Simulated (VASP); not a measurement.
# Si16BC15 (a cell with a defect) in VASP: a series of runs, part 2 of 2

VASP 6.6.1.

**3. Electric field gradients, HSE06, collinear spin**

Input file POSCAR:

```
Si16BC15
1.0
   -4.3797049987      4.3797049987     -4.3797049987
    4.3797049987      4.3797049987      4.3797049987
    4.3797049987     -4.3797049987     -4.3797049987
Si C B
16 15 1
Direct
    0.0000844667      0.0031185543      0.7497440420
   -0.0027291421      0.2499988683      0.4990062766
   -0.0007402231      0.5029153826      0.2493662087
    0.0024953768      0.7527867250      0.0018413284
    0.2503376474      0.0005752467      0.4973611617
    0.2375361160      0.2540096797      0.2487492202
    0.2487205983      0.4997055666     -0.0016495401
    0.2525722787      0.7534825957      0.7528679799
    0.5003910344     -0.0093374921      0.2517289237
    0.4993635555      0.2559532548     -0.0113696652
    0.4996945099      0.5033224237      0.7490599068
    0.4996905057      0.7505403794      0.5012522638
    0.7469701629      0.0007072149      0.0000921082
    0.7490848362      0.2499193651      0.7470407222
    0.7623262321      0.5159576697      0.5116683038
    0.7509530115      0.7505416215      0.2493148332
   -0.0029036404     -0.0009238936     -0.0030174171
   -0.0004110835      0.2508057757      0.7493382656
    0.0023025908      0.5016051732      0.4996235691
   -0.0000919679      0.7509954320      0.2494670286
    0.2474444749     -0.0004917175      0.7471591596
    0.2502267750      0.2515833363      0.5012435955
    0.2487968828      0.5035255739      0.2494691052
    0.2467205215      0.7453429922     -0.0033032281
    0.4998111087     -0.0025563449      0.5032536234
    0.4997163837      0.5042849481     -0.0023325281
    0.4997190745      0.7510175743      0.7496953230
    0.7530914239     -0.0018851100      0.2497924826
    0.7517364298      0.2517809056     -0.0002936346
    0.7494733508      0.5012208495      0.7512211235
    0.7503397573      0.7537694311      0.5000880124
    0.4995330666      0.2429556076      0.2475586465
```

Input file INCAR.step1:

```
SYSTEM = Si16BC15
PREC = Accurate
ENCUT = 520
ISMEAR = -1
SIGMA = 0.01
LREAL = .False.
LASPH = .True.
NELM = 200
ALGO = Normal
ISIF = 2
LWAVE = .True.
LCHARG = .False.
ISPIN = 2
MAGMOM = 0 0.01 0 0.01 0.01 0.04 0 0.01 0 0.03 0 0 0.01 0.01 0.04 0 0.08 0.04 0.08 0.04 0.08 0.08 0.03 0.03 0.02 0.02 0.03 0.03 0.08 0.08 0.03 0.38
LORBIT = 11
NUPDOWN = 2.0
GGA = PE
EDIFF = 1E-5
NELECT = 126.0
NBANDS = 90
GGA_COMPAT = .False.
```

Input file INCAR.step2:

```
SYSTEM = Si16BC15
PREC = Accurate
ENCUT = 520
EDIFF = 1E-8
ISMEAR = -1
SIGMA = 0.01
LREAL = .False.
LASPH = .True.
NELM = 200
ALGO = Normal
ISIF = 2
LWAVE = .False.
LCHARG = .False.
ISPIN = 2
MAGMOM = 0 0.01 0 0.01 0.01 0.04 0 0.01 0 0.03 0 0 0.01 0.01 0.04 0 0.08 0.04 0.08 0.04 0.08 0.08 0.03 0.03 0.02 0.02 0.03 0.03 0.08 0.08 0.03 0.38
LORBIT = 11
NUPDOWN = 2.0
GGA = PE
LHFCALC = .True.
HFSCREEN = 0.2079
PRECFOCK = Fast
LEFG = .True.
ISTART = 1
NELECT = 126.0
NBANDS = 90
GGA_COMPAT = .False.
```

Input file KPOINTS:

```
Automatic mesh
0
Gamma
  1 1 1
  0.25 0.25 0.25
```

Potentials or basis: VASP PAW PBE potentials, release 64 (Si, C, B).

The run is started by

```bash
cat potpaw_PBE.64/Si/POTCAR potpaw_PBE.64/C/POTCAR potpaw_PBE.64/B/POTCAR > POTCAR
cp INCAR.step1 INCAR
mpirun -np 1 vasp_std > vasp.out
cp INCAR.step2 INCAR
mpirun -np 1 vasp_std > vasp.out
```

OUTCAR:

```text
SYSTEM = Si16BC15
   PREC = Accurate
   ENCUT = 520
   EDIFF = 1E-8
   ISMEAR = -1
   LREAL = .False.
   LASPH = .True.
   NELM = 200
   ISIF = 2
   ISPIN = 2
   LORBIT = 11
   NUPDOWN = 2.0
   GGA = PE
   LHFCALC = .True.
   HFSCREEN = 0.2079
   PRECFOCK = Fast
   ISTART = 1
   NELECT = 126.0

 ion  position               nearest neighbor table
   1  0.000  0.003  0.750-  18 1.88  21 1.89  31 1.89  17 1.89  15 3.02   7 3.08   2 3.08  14 3.08
                             6 3.09  10 3.09  12 3.10  16 3.10   8 3.11   4 3.11   5 3.11  13 3.12
   2  0.997  0.250  0.499-  28 1.89  18 1.89  19 1.89  22 1.91   6 3.04  14 3.07   9 3.08   1 3.08
                            13 3.09   7 3.09  16 3.09  15 3.10  11 3.11   5 3.11   3 3.11   8 3.12
   3  0.999  0.503  0.249-  20 1.88  23 1.89  29 1.89  19 1.89   6 3.02  16 3.07   4 3.08   5 3.08
                            15 3.09  10 3.10  12 3.10   7 3.10  13 3.11  14 3.11   2 3.11   8 3.12
   4  0.002  0.753  0.002-  24 1.89  20 1.89  17 1.89  30 1.91  15 3.04   5 3.07   3 3.08   9 3.09
                            16 3.09   8 3.09   7 3.09   6 3.11   1 3.11  11 3.11  14 3.11  13 3.12
   5  0.250  0.001  0.497-  25 1.89  20 1.89  22 1.89  21 1.91  10 3.04   4 3.07   9 3.07   3 3.08
                            14 3.09  16 3.09  12 3.09   6 3.11   2 3.11   8 3.11   1 3.11  11 3.11
   6  0.238  0.254  0.249-  23 1.86  17 1.89  22 1.89  32 2.02   3 3.02   2 3.04  13 3.04   7 3.07
                            12 3.08   1 3.09  11 3.10   4 3.11   5 3.11
   7  0.249  0.500  0.998-  24 1.87  18 1.89  26 1.89  23 1.90   9 3.04  10 3.06   6 3.07   1 3.08
                             8 3.09   4 3.09   2 3.09  14 3.09  11 3.10   3 3.10  16 3.11  12 3.11
   8  0.253  0.753  0.753-  24 1.89  27 1.89  21 1.89  19 1.91  15 3.04  13 3.06  11 3.08  12 3.09
                             4 3.09   9 3.09   7 3.09   1 3.11   5 3.11  10 3.11   2 3.12   3 3.12
[... 578 lines left out ...]
  31      -2.306    -2.064     4.370       0.055
  32      12.383    11.631   -24.014       0.031
----------------------------------------------------------------------

           NMR quadrupolar parameters

 Cq : quadrupolar parameter    Cq=e*Q*V_zz/h
 eta: asymmetry parameters     (V_yy - V_xx)/ V_zz
 Q  : nuclear electric quadrupole moment in mb (millibarn)
----------------------------------------------------------------------
 ion       Cq(MHz)       eta       Q (mb)
----------------------------------------------------------------------
   1      -0.014       0.842       1.000
   2       0.028       0.416       1.000
   3      -0.014       0.625       1.000
   4       0.029       0.398       1.000
   5       0.025       0.405       1.000
   6       0.062       0.524       1.000
[... 24 lines left out ...]
  31       0.011       0.055       1.000
  32      -0.058       0.031       1.000
----------------------------------------------------------------------

 total charge

# of ion       s       p       d       tot
------------------------------------------
    1        0.711   0.976   0.000   1.687
    2        0.711   0.968   0.000   1.679
    3        0.711   0.977   0.000   1.687
    4        0.711   0.969   0.000   1.680
    5        0.710   0.969   0.000   1.680
    6        0.729   0.969   0.000   1.698
[... 24 lines left out ...]
   31        0.833   1.706   0.000   2.539
   32        0.735   1.279   0.000   2.014
--------------------------------------------------
tot         24.675  42.383   0.000  67.058

 magnetization (x)

# of ion       s       p       d       tot
------------------------------------------
    1       -0.001   0.004   0.000   0.003
    2       -0.001   0.008   0.000   0.006
    3       -0.001   0.004   0.000   0.003
    4       -0.001   0.008   0.000   0.006
    5       -0.001   0.007   0.000   0.006
    6        0.001   0.060   0.000   0.061
[... 24 lines left out ...]
   31        0.001   0.025   0.000   0.026
   32        0.019   0.385   0.000   0.404
--------------------------------------------------
tot          0.031   1.181   0.000   1.212
```

It took 38 min on 1 thread of Intel Xeon 8259CL, shared host; peak memory 0.74 GiB.

What came out:

```yaml
Free_energy: -279.4204 eV
Largest_force: 0.446 eV/Å
Net_moment: 2.00 μB per cell
Site_moments: Si +0.00, +0.01, +0.06, -0.00, -0.01, +0.05 (each value once); C +0.06, +0.03, +0.02 (each value once); B +0.40 μB
Largest_electric_field_gradient_by_atom: Si -5.7, +11.8, +12.2, +10.3, +25.5, -4.5, +12.7, -35.0, -18.9, -5.3, -5.4, +12.3, +27.1, -4.6 (each value once); C +8.2, +3.8, +3.9, +8.1, +8.5, +4.1, +5.4, +4.4, +3.3, +4.3, +5.1, +8.3 (each value once); B -24.0 V/Å²
Valence_electrons_inside_the_program's_atomic_spheres: Si 1.69, 1.68, 1.70, 1.73 (each value once); C 2.52, 2.54, 2.55 (each value once); B 2.01
```

Forces in eV/Å, atoms in the order of the input:
```
Si  -0.016 -0.011  0.034
Si  -0.016 -0.011 -0.006
Si  -0.016  0.026 -0.019
Si  -0.022 -0.001  0.000
Si  -0.007 -0.009 -0.024
Si   0.271 -0.205  0.282
Si  -0.001  0.002  0.042
Si  -0.003 -0.019  0.003
Si  -0.197 -0.172 -0.156
Si  -0.209  0.271  0.265
Si   0.012 -0.006 -0.016
Si   0.009  0.004  0.001
Si  -0.010 -0.004 -0.024
Si  -0.010 -0.011 -0.010
Si   0.281  0.290 -0.190
Si   0.009  0.029  0.008
C   -0.003  0.095 -0.083
C    0.001  0.005 -0.017
C   -0.009 -0.081  0.091
C   -0.002 -0.017  0.000
C    0.099 -0.009 -0.082
C   -0.070  0.086 -0.011
C   -0.048 -0.029 -0.051
C    0.060  0.055 -0.023
C    0.003  0.059  0.056
C   -0.019 -0.052 -0.049
C   -0.007  0.006  0.002
C    0.065 -0.015  0.056
C    0.094 -0.076 -0.008
C   -0.076 -0.013  0.090
C   -0.040 -0.046 -0.032
B   -0.123 -0.143 -0.132
```

Electric field gradients, principal values (V/Å²):
| atom | least | middle | greatest (by size) |
| --- | --- | --- | --- |
| 1 Si | 0.451 | 5.250 | -5.701 |
| 2 Si | -3.440 | -8.336 | 11.775 |
| 3 Si | 1.073 | 4.655 | -5.728 |
| 4 Si | -3.663 | -8.498 | 12.161 |
| 5 Si | -3.055 | -7.223 | 10.278 |
| 6 Si | -6.071 | -19.428 | 25.500 |
| 7 Si | 1.237 | 3.216 | -4.453 |
| 8 Si | -4.280 | -8.400 | 12.681 |
| 9 Si | 15.338 | 19.636 | -34.973 |
| 10 Si | 0.382 | 18.469 | -18.851 |
| 11 Si | 2.013 | 3.300 | -5.313 |
| 12 Si | 0.125 | 5.278 | -5.403 |
| 13 Si | -4.235 | -8.098 | 12.334 |
| 14 Si | -2.873 | -7.387 | 10.260 |
| 15 Si | -7.766 | -19.311 | 27.077 |
| 16 Si | 0.788 | 3.768 | -4.556 |
| 17 C | -1.962 | -6.191 | 8.153 |
| 18 C | -1.084 | -2.744 | 3.828 |
| 19 C | -1.978 | -6.197 | 8.175 |
| 20 C | -0.782 | -3.069 | 3.850 |
| 21 C | -2.155 | -5.905 | 8.061 |
| 22 C | -2.357 | -6.095 | 8.452 |
| 23 C | -1.765 | -2.294 | 4.058 |
| 24 C | -1.407 | -3.976 | 5.383 |
| 25 C | -0.110 | -4.298 | 4.407 |
| 26 C | -0.682 | -2.650 | 3.333 |
| 27 C | -0.206 | -4.107 | 4.313 |
| 28 C | -1.083 | -4.006 | 5.090 |
| 29 C | -2.328 | -5.974 | 8.302 |
| 30 C | -2.201 | -6.056 | 8.258 |
| 31 C | -2.064 | -2.306 | 4.370 |
| 32 B | 11.631 | 12.383 | -24.014 |

Caveat: the k points lie up to 1.01 Å⁻¹ apart, too coarse for converged energies, forces and pressures; the cell carries a net charge on a neutralising background, which shifts energy and pressure; without QUAD_EFG the Cq values of the log hold for a quadrupole moment of 1 mb, not for the nuclei; the PAW data sets were made with another functional, which shifts forces and pressure a little; the total moment is fixed, so each spin has its own Fermi level and the state may be an excited one.
